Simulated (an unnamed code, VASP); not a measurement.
**Cross-check of K16Sr8HCl32 (H transfer from Cl to Cl) between VASP and the unnamed code**

Aim: how closely do two programs agree when they are given the same cell, functional and k mesh? The unnamed-code run is a path of several images between two structures; VASP solves one of them, and the two are compared there.

Main program and level: unnamed code; plane waves, with VASP 6.6.1 beside it; PBEsol.

### Step 1. The starting structure

The cell holds 57 atoms: 16 K, 8 Sr, 32 Cl and 1 H. Cell: a = 9.212 Å, b = 12.707 Å, c = 15.694 Å, α = 90.0°, β = 126.0°, γ = 90.0°. It derives from K2SrCl4 (K2SrCl4 (Cc)). Nearest the centre at fractional (0.534, 0.718, 0.533): H57 at 1.48 Å, Cl48 at 1.61 Å, Cl55 at 1.84 Å, Sr19 at 2.65 Å, Sr22 at 2.70 Å, K12 at 2.91 Å, Cl54 at 3.65 Å, Cl45 at 3.74 Å.

### Step 2. The unnamed code: path of images, PBEsol

The unnamed code runs on its default PAW (the set named soft_2) files.

With cell and atoms fixed, the geometry can't cause a difference; cores, projectors, grids and the points listed under the comparison can.

input.yaml reads:

```yaml
crystal:
  lattice:
    - [-9.20925022, 0.0, 0.22703725]
    - [0.0, 12.70720617, 0.0]
    - [8.90025923, 0.0, -12.92627563]
  atoms:
    - { symbol: K, position: [0.05202903, 0.3028619, 0.30363373] }
    - { symbol: K, position: [0.55075609, 0.80381618, 0.30221267] }
    - { symbol: K, position: [0.19692311, 0.0548374, 0.19389645] }
    - { symbol: K, position: [0.68767382, 0.55247019, 0.19057843] }
    - { symbol: K, position: [0.05461726, 0.69374937, 0.05268146] }
    - { symbol: K, position: [0.55302468, 0.19218172, 0.05345149] }
    - { symbol: K, position: [0.21332774, 0.93736942, 0.44728738] }
    - { symbol: K, position: [0.6850654, 0.43877767, 0.44141331] }
    - { symbol: Sr, position: [0.24585159, 0.37342422, 0.12287983] }
    - { symbol: Sr, position: [0.75096377, 0.87280496, 0.12384412] }
    - { symbol: Sr, position: [0.23774292, 0.61900122, 0.3679602] }
    - { symbol: Sr, position: [0.75706744, 0.12158408, 0.37372968] }
    - { symbol: Cl, position: [0.00451504, 0.49160448, 0.42909014] }
    - { symbol: Cl, position: [0.53211885, 0.00069389, 0.43322701] }
    - { symbol: Cl, position: [0.16738296, 0.81400485, 0.25004338] }
    - { symbol: Cl, position: [0.66330994, 0.31194038, 0.24741669] }
    - { symbol: Cl, position: [0.41209911, 0.43242667, -0.00321516] }
    - { symbol: Cl, position: [0.92100393, 0.93236198, -0.00187879] }
    - { symbol: Cl, position: [0.16749257, 0.1829732, 3.587e-05] }
    - { symbol: Cl, position: [0.66820067, 0.68428567, -0.00312743] }
    - { symbol: Cl, position: [0.00847154, 0.49687003, 0.17892057] }
    - { symbol: Cl, position: [0.51766428, 0.99861785, 0.18192279] }
    - { symbol: Cl, position: [0.41329914, 0.5641518, 0.24807218] }
    - { symbol: Cl, position: [0.92382501, 0.06098816, 0.25195958] }
    - { symbol: Cl, position: [0.39306294, 0.25146286, 0.31430806] }
    - { symbol: Cl, position: [0.88988604, 0.74569464, 0.31104519] }
    - { symbol: Cl, position: [0.39659858, 0.74638301, 0.06328744] }
    - { symbol: Cl, position: [0.89715225, 0.24631938, 0.06635989] }
    - { symbol: K, position: [0.0558237, 0.30731491, 0.80522851] }
    - { symbol: K, position: [0.56260432, 0.80517093, 0.80088763] }
    - { symbol: K, position: [0.20331035, 0.05837179, 0.69353049] }
    - { symbol: K, position: [0.68707776, 0.55640683, 0.69263306] }
    - { symbol: K, position: [0.02208393, 0.6822659, 0.54798331] }
    - { symbol: K, position: [0.55721947, 0.19234069, 0.55514693] }
    - { symbol: K, position: [0.19856258, 0.94331275, 0.94452425] }
    - { symbol: K, position: [0.69219777, 0.44072129, 0.94317991] }
    - { symbol: Sr, position: [0.24833061, 0.37219231, 0.62195673] }
    - { symbol: Sr, position: [0.79556323, 0.88300652, 0.62660025] }
    - { symbol: Sr, position: [0.24971398, 0.62356114, 0.87158901] }
    - { symbol: Sr, position: [0.75340567, 0.12478601, 0.87576847] }
    - { symbol: Cl, position: [0.011599, 0.49852286, 0.93206725] }
    - { symbol: Cl, position: [0.51929754, -0.00171321, 0.93345139] }
    - { symbol: Cl, position: [0.18056101, 0.81472046, 0.74775843] }
    - { symbol: Cl, position: [0.66856474, 0.31471043, 0.74946132] }
    - { symbol: Cl, position: [0.41148625, 0.43141184, 0.4980994] }
    - { symbol: Cl, position: [0.93194619, 0.93050705, 0.49788986] }
    - { symbol: Cl, position: [0.16969455, 0.18097115, 0.49875476] }
    - { symbol: Cl, position: [0.64523978, 0.68872514, 0.49804504] }
    - { symbol: Cl, position: [0.00288987, 0.50138937, 0.67952863] }
    - { symbol: Cl, position: [0.51859183, 1.00649948, 0.68564813] }
    - { symbol: Cl, position: [0.41168649, 0.55958707, 0.75179495] }
    - { symbol: Cl, position: [0.92810866, 0.06997008, 0.7513517] }
    - { symbol: Cl, position: [0.39788935, 0.25193089, 0.81560123] }
    - { symbol: Cl, position: [0.90479997, 0.75109669, 0.81044052] }
    - { symbol: Cl, position: [0.3472145, 0.72134338, 0.55950036] }
    - { symbol: Cl, position: [0.89980514, 0.24729214, 0.56409229] }
    - { symbol: H, position: [0.51794226, 0.82555753, 0.58941518] }
basis:
  ecutwfc: 420
  xc_grid: 2
hamiltonian:
  xc: pbesol
kpoints:
  mp_grid: { grid: [1, 1, 1], shift: [0.25, 0.25, 0.25] }
magnetization:
  spin_polarized: true
  initial_magnetization: 1
  spin_locking: { lock_magnetization: hard }
scf:
  occupations: { method: fixed }
  max_iter: 150
output:
  forces: true
neb:
  images: 5
  f_tol: 0.04
  climbing: true
  initial_path: idpp
  max_iterations: 45
  order_check: false
  final_atoms:
    - { symbol: K, position: [0.05648592, 0.30524348, 0.30505898] }
    - { symbol: K, position: [0.55711762, 0.80365144, 0.30604428] }
    - { symbol: K, position: [0.19248568, 0.05633253, 0.1909315] }
    - { symbol: K, position: [0.69573973, 0.55460498, 0.19360308] }
    - { symbol: K, position: [0.05428862, 0.69243648, 0.0522159] }
    - { symbol: K, position: [0.55652785, 0.19205613, 0.05488431] }
    - { symbol: K, position: [0.19573082, 0.94098172, 0.44350777] }
    - { symbol: K, position: [0.69357252, 0.44069366, 0.44238271] }
    - { symbol: Sr, position: [0.25124734, 0.37422721, 0.12376641] }
    - { symbol: Sr, position: [0.74894252, 0.87337768, 0.12399146] }
    - { symbol: Sr, position: [0.25234323, 0.6257971, 0.37396182] }
    - { symbol: Sr, position: [0.75203149, 0.12305178, 0.37362421] }
    - { symbol: Cl, position: [0.01517335, 0.49691204, 0.43299387] }
    - { symbol: Cl, position: [0.51712343, 0.00443107, 0.43064332] }
    - { symbol: Cl, position: [0.15975583, 0.81634548, 0.24294832] }
    - { symbol: Cl, position: [0.66886183, 0.31415145, 0.24937349] }
    - { symbol: Cl, position: [0.41837792, 0.43225083, -0.00110499] }
    - { symbol: Cl, position: [0.91657583, 0.93307578, -0.00398265] }
    - { symbol: Cl, position: [0.16960489, 0.18252315, -0.00018793] }
    - { symbol: Cl, position: [0.66965714, 0.68226341, 0.00027841] }
    - { symbol: Cl, position: [0.01774678, 0.50004995, 0.18345997] }
    - { symbol: Cl, position: [0.51667333, 0.99812758, 0.18294078] }
    - { symbol: Cl, position: [0.41850517, 0.56579793, 0.24899792] }
    - { symbol: Cl, position: [0.91834381, 0.06408243, 0.24900188] }
    - { symbol: Cl, position: [0.3965653, 0.25137822, 0.31403568] }
    - { symbol: Cl, position: [0.90108868, 0.74914286, 0.3161282] }
    - { symbol: Cl, position: [0.39847821, 0.74732909, 0.06494817] }
    - { symbol: Cl, position: [0.89788418, 0.2472164, 0.06459] }
    - { symbol: K, position: [0.0567557, 0.30311531, 0.8050242] }
    - { symbol: K, position: [0.55822362, 0.8046593, 0.8063458] }
    - { symbol: K, position: [0.19358951, 0.05340021, 0.69258051] }
    - { symbol: K, position: [0.69561626, 0.55296625, 0.69422116] }
    - { symbol: K, position: [0.0580123, 0.69058106, 0.55642256] }
    - { symbol: K, position: [0.55593318, 0.19498065, 0.55469151] }
    - { symbol: K, position: [0.19356588, 0.94191557, 0.94184098] }
    - { symbol: K, position: [0.69539707, 0.44201911, 0.94399563] }
    - { symbol: Sr, position: [0.24929944, 0.37324998, 0.62403801] }
    - { symbol: Sr, position: [0.74598137, 0.87314657, 0.62124295] }
    - { symbol: Sr, position: [0.25152557, 0.62300693, 0.8737048] }
    - { symbol: Sr, position: [0.74884403, 0.12327381, 0.8728904] }
    - { symbol: Cl, position: [0.01633083, 0.49724099, 0.93261854] }
    - { symbol: Cl, position: [0.51646479, -0.00244165, 0.93285575] }
    - { symbol: Cl, position: [0.17083224, 0.81401873, 0.7500546] }
    - { symbol: Cl, position: [0.66913658, 0.31451161, 0.74985773] }
    - { symbol: Cl, position: [0.41673637, 0.43380358, 0.49799306] }
    - { symbol: Cl, position: [0.91611731, 0.93088936, 0.4979207] }
    - { symbol: Cl, position: [0.16937839, 0.18204509, 0.49966568] }
    - { symbol: Cl, position: [0.67825129, 0.67707586, 0.50422299] }
    - { symbol: Cl, position: [0.01789527, 0.49710317, 0.68370758] }
    - { symbol: Cl, position: [0.51498889, 0.99803284, 0.68131007] }
    - { symbol: Cl, position: [0.41859547, 0.5632784, 0.74998546] }
    - { symbol: Cl, position: [0.91585765, 0.06367407, 0.74705001] }
    - { symbol: Cl, position: [0.39839098, 0.24816209, 0.8147761] }
    - { symbol: Cl, position: [0.8975076, 0.74922348, 0.8132524] }
    - { symbol: Cl, position: [0.39894854, 0.74271475, 0.56993004] }
    - { symbol: Cl, position: [0.89867495, 0.24680259, 0.56475293] }
    - { symbol: H, position: [0.43588314, 0.81417568, 0.43339636] }
```

Command:

```sh
$ dft run input.yaml --threads 32 --pin off --max-ram 84787MiB --backend cuda --events-out ev --progress --plain --runs-dir out --max-vram 78GiB
```

Numbers of over 12 decimals in the logs are rounded to 6 here.

What it wrote:

```text
Warning: neb: disabling space-group detection — the band's intermediate images generally break the endpoint symmetry, so the full k-mesh is solved, and no spatial operation symmetrises the density, except that a semilocal band can use its path's symmetry ahead of convergence
Engine: dft, aarch64-unknown-linux-gnu
Pseudopotentials: kind: paw
Pseudopotential: K, paw, valence charge 9, recommended cutoff 420 eV (normal), K.paw
Pseudopotential: Sr, paw, valence charge 10, recommended cutoff 420 eV (normal), Sr.paw
Pseudopotential: Cl, paw, valence charge 7, recommended cutoff 420 eV (normal), Cl.paw
Pseudopotential: H, paw, valence charge 1, recommended cutoff 420 eV (normal), H.paw
Functional definition: PBEsol
  exchange = pbesol_x
  correlation = pbesol_c
parallel-image band execution: 3 concurrent image workers
NEB image 0
[...]
Crystal: 57 atoms, lattice volume = 1487.005 Å³
Basis set: ecut = 420 eV, 29031 PW (Γ), exchange–correlation on 128×180×216 points (8 copies of the dense FFT grid, shifted against one another)
Bands: 282, of which v1, the nominal top of the filled ones, is band 225 counted from 1 (224 counted from 0)
Symmetry: 1 space group operations
k-points: 1
Non-local potential: K, projectors of the file, l = 0: 3, l = 1: 2, l = 2: 2
Non-local potential: Sr, projectors of the file, l = 0: 3, l = 1: 2, l = 2: 2
Non-local potential: Cl, projectors of the file, l = 0: 2, l = 1: 2, l = 2: 2
Non-local potential: H, projectors of the file, l = 0: 2, l = 1: 1
PAW form: soft (Blöchl's): semilocal exchange-correlation on the pseudo side does not see the compensation charge
PAW frozen core: K, regenerated for the run's functional, and the local potential with it (the file was generated under x = pbe(κ = 0.804, μ = 0.219515), c = pbe(β = 0.066725))
PAW frozen core: Sr, regenerated for the run's functional, and the local potential with it (the file was generated under x = pbe(κ = 0.804, μ = 0.219515), c = pbe(β = 0.066725))
PAW frozen core: Cl, regenerated for the run's functional, and the local potential with it (the file was generated under x = pbe(κ = 0.804, μ = 0.219515), c = pbe(β = 0.066725))
PAW one-centre angular grid: K, 110 points (default); XC on 64 Gauss nodes
PAW one-centre angular grid: Sr, 110 points (default); XC on 64 Gauss nodes
PAW one-centre angular grid: Cl, 110 points (default); XC on 64 Gauss nodes
PAW one-centre angular grid: H, 110 points (default); XC on 64 Gauss nodes
Initial density: superposition of atomic densities (chi_scale 0.1, normalization cell, long waves kept (reshape's long-wave potential 0.04 eV rms))
Starting moments: Σ|m| = 1 μB on 57 of 57 sites
Initial wavefunctions: pseudopotential atomic-orbital guess
[...]
Functional: x = pbesol(κ = 0.804, μ = 0.123457), c = pbesol(β = 0.046)
SCF iter   1: F=—  HF=-86300.442314 eV  |F-HF|=—  |Δ(HF+E_count)|=         —  Δρ=2.54e-2 (↑2.49e-2 ↓2.54e-2)  dr2=6.42e1  dr2_m=1.48e-1  M=1.000 μB ∫|m|=1.038 μB  β_m=0.30  ethr=3.10e-3  ⟨swp⟩=10.0  Hψ=2698  notcnv=0  defer=110
preconditioner: auto → Resta (q_TF=auto, 2.235 Å⁻¹)  ε∞=3.0  [insulator: Δε(μ)=1.713 eV  Ē_g=12.750 eV  n_scr=282 (ndim 8)  ℏωp=18.1 eV  f_vac=0.000  ε∞_Penn≈3.0]
spin=Collinear: Resta preconditioning applied to the charge; magnetization (m = ρ↑ − ρ↓) channel mixes plain (no charge-response kernel on spin).
SCF iter   2: F=—  HF=-86283.992135 eV  |F-HF|=—  |Δ(HF+E_count)|=    1.65e1  Δρ=1.42e-2 (↑1.41e-2 ↓1.42e-2)  dr2=2.19e1  dr2_m=1.05e-1  M=1.000 μB ∫|m|=1.038 μB  β_m=0.50  ethr=3.10e-3  ⟨swp⟩=5.5  Hψ=950  notcnv=0  defer=110
[...]
SCF iter  10: F=-86275.185926 eV  HF=-86275.185926 eV  |F-HF|=4.66e-9  |Δ(HF+E_count)|=   9.92e-8  Δρ=5.99e-7 (↑5.73e-7 ↓5.99e-7)  dr2=2.41e-8  dr2_m=2.57e-10  M=1.000 μB ∫|m|=1.042 μB  ethr=2.23e-11  ⟨swp⟩=4.0  Hψ=1848  notcnv=0
SCF 1 converged in 10 iterations: F = -86275.185926 eV  dr2 = 2.41e-8
  greatest PAW one-centre occupation: 0.987 electrons in one spin orbital (limit 2), on the Sr atom at site 37 (counted from 0), in its partial waves of l = 0
[...]
NSCF: frozen V_eff on 1 k-points
NEB image 6
[...]
SCF 2 converged in 10 iterations: F = -86275.239515 eV  dr2 = 1.35e-8
[...]
SCF 4 converged in 10 iterations: F = -86275.132435 eV  dr2 = 2.77e-8
[...]
SCF 6 converged in 10 iterations: F = -86275.163439 eV  dr2 = 2.61e-8
[...]
SCF 8 converged in 7 iterations: F = -86275.176321 eV  dr2 = 1.46e-8
[...]
SCF 10 converged in 8 iterations: F = -86275.162835 eV  dr2 = 1.73e-9
[...]
SCF 12 converged in 7 iterations: F = -86275.218609 eV  dr2 = 7.74e-9
[...]
SCF 14 converged in 7 iterations: F = -86275.174444 eV  dr2 = 4.85e-9
[...]
SCF 16 converged in 7 iterations: F = -86275.192273 eV  dr2 = 3.48e-9
[...]
SCF 18 converged in 7 iterations: F = -86275.182174 eV  dr2 = 1.90e-9
[...]
SCF 20 converged in 8 iterations: F = -86275.179566 eV  dr2 = 4.87e-10
[...]
SCF 22 converged in 6 iterations: F = -86275.225179 eV  dr2 = 1.36e-8
[...]
SCF 24 converged in 8 iterations: F = -86275.176589 eV  dr2 = 1.61e-9
[...]
SCF 26 converged in 8 iterations: F = -86275.239515 eV  dr2 = 5.88e-9
[...]
atoms:
    - { symbol: K, position: [0.053244, 0.303151, 0.304088] }
    - { symbol: K, position: [0.551237, 0.804203, 0.303684] }
    - { symbol: K, position: [0.196616, 0.055640, 0.193423] }
    - { symbol: K, position: [0.688632, 0.552933, 0.191172] }
    - { symbol: K, position: [0.055426, 0.693740, 0.053979] }
    - { symbol: K, position: [0.554273, 0.191817, 0.053456] }
    - { symbol: K, position: [0.205122, 0.940156, 0.445227] }
    - { symbol: K, position: [0.686209, 0.439808, 0.441577] }
    - { symbol: Sr, position: [0.247104, 0.373876, 0.122849] }
    - { symbol: Sr, position: [0.751065, 0.872947, 0.124449] }
    - { symbol: Sr, position: [0.239736, 0.619950, 0.370143] }
    - { symbol: Sr, position: [0.755002, 0.122079, 0.373594] }
    - { symbol: Cl, position: [0.006615, 0.492708, 0.429955] }
    - { symbol: Cl, position: [0.530344, 0.00457929, 0.430706] }
    - { symbol: Cl, position: [0.167884, 0.814621, 0.251142] }
    - { symbol: Cl, position: [0.664569, 0.312329, 0.247533] }
    - { symbol: Cl, position: [0.413189, 0.432230, -0.00311102] }
    - { symbol: Cl, position: [0.921773, 0.932065, -0.0013606] }
    - { symbol: Cl, position: [0.169162, 0.182868, 0.000297516] }
    - { symbol: Cl, position: [0.669214, 0.683500, -0.00106398] }
    - { symbol: Cl, position: [0.010437, 0.497288, 0.180468] }
    - { symbol: Cl, position: [0.517593, 0.998219, 0.181701] }
    - { symbol: Cl, position: [0.413856, 0.564547, 0.247968] }
    - { symbol: Cl, position: [0.921523, 0.062737, 0.250382] }
    - { symbol: Cl, position: [0.393440, 0.252689, 0.313934] }
    - { symbol: Cl, position: [0.891322, 0.746479, 0.312476] }
    - { symbol: Cl, position: [0.395957, 0.746597, 0.063443] }
    - { symbol: Cl, position: [0.897341, 0.245915, 0.065189] }
    - { symbol: K, position: [0.057563, 0.306564, 0.805521] }
    - { symbol: K, position: [0.560996, 0.803462, 0.803445] }
    - { symbol: K, position: [0.205549, 0.056044, 0.693005] }
    - { symbol: K, position: [0.689162, 0.555430, 0.693211] }
    - { symbol: K, position: [0.029208, 0.683783, 0.550191] }
    - { symbol: K, position: [0.558147, 0.193632, 0.554854] }
    - { symbol: K, position: [0.198033, 0.943221, 0.943839] }
    - { symbol: K, position: [0.693757, 0.440633, 0.943934] }
    - { symbol: Sr, position: [0.248391, 0.372417, 0.622528] }
    - { symbol: Sr, position: [0.784920, 0.883437, 0.625352] }
    - { symbol: Sr, position: [0.249085, 0.623347, 0.872025] }
    - { symbol: Sr, position: [0.753966, 0.123192, 0.874627] }
    - { symbol: Cl, position: [0.012865, 0.499190, 0.932239] }
    - { symbol: Cl, position: [0.519795, -0.00241542, 0.932837] }
    - { symbol: Cl, position: [0.176855, 0.814723, 0.748312] }
    - { symbol: Cl, position: [0.670094, 0.313899, 0.749889] }
    - { symbol: Cl, position: [0.412279, 0.431478, 0.498595] }
    - { symbol: Cl, position: [0.928600, 0.930670, 0.499053] }
    - { symbol: Cl, position: [0.172180, 0.180599, 0.500096] }
    - { symbol: Cl, position: [0.652562, 0.684993, 0.499458] }
    - { symbol: Cl, position: [0.00605292, 0.500555, 0.680298] }
    - { symbol: Cl, position: [0.525084, 0.998583, 0.683371] }
    - { symbol: Cl, position: [0.413509, 0.559936, 0.752469] }
    - { symbol: Cl, position: [0.929585, 0.070409, 0.750978] }
    - { symbol: Cl, position: [0.399352, 0.250109, 0.815212] }
    - { symbol: Cl, position: [0.899505, 0.751632, 0.809692] }
    - { symbol: Cl, position: [0.358954, 0.724828, 0.564286] }
    - { symbol: Cl, position: [0.900793, 0.247834, 0.563935] }
    - { symbol: H, position: [0.481388, 0.826613, 0.534554] }
```

Run time: 20 s. Hardware: 1 × NVIDIA GB200 (shared by up to 2 runs) with 32 threads of Arm Neoverse V2, shared host; peak memory 3 GiB.

Reading the cycles: dr2 is the Hartree energy of the density residual (eV), the measure of convergence; HF is the Harris–Foulkes estimate of the energy, which meets the free energy F at convergence.

(Continued in part 2 of 2.)

[Lines on the potential files, build, host, timing and source positions are cut from VASP's logs without a mark.]

[Logs are printed without paths, hosts, clocks, repeated set-up lines and the standing remarks that a program may print on its own settings, such as how far it seeks lower states.]

[Hosts, paths, dates, database ids (printed as entryN), source tags and the programs' standing remarks are cut or masked in the printed files.]

[VASP runs that did not converge can be left out without a line of their own.]
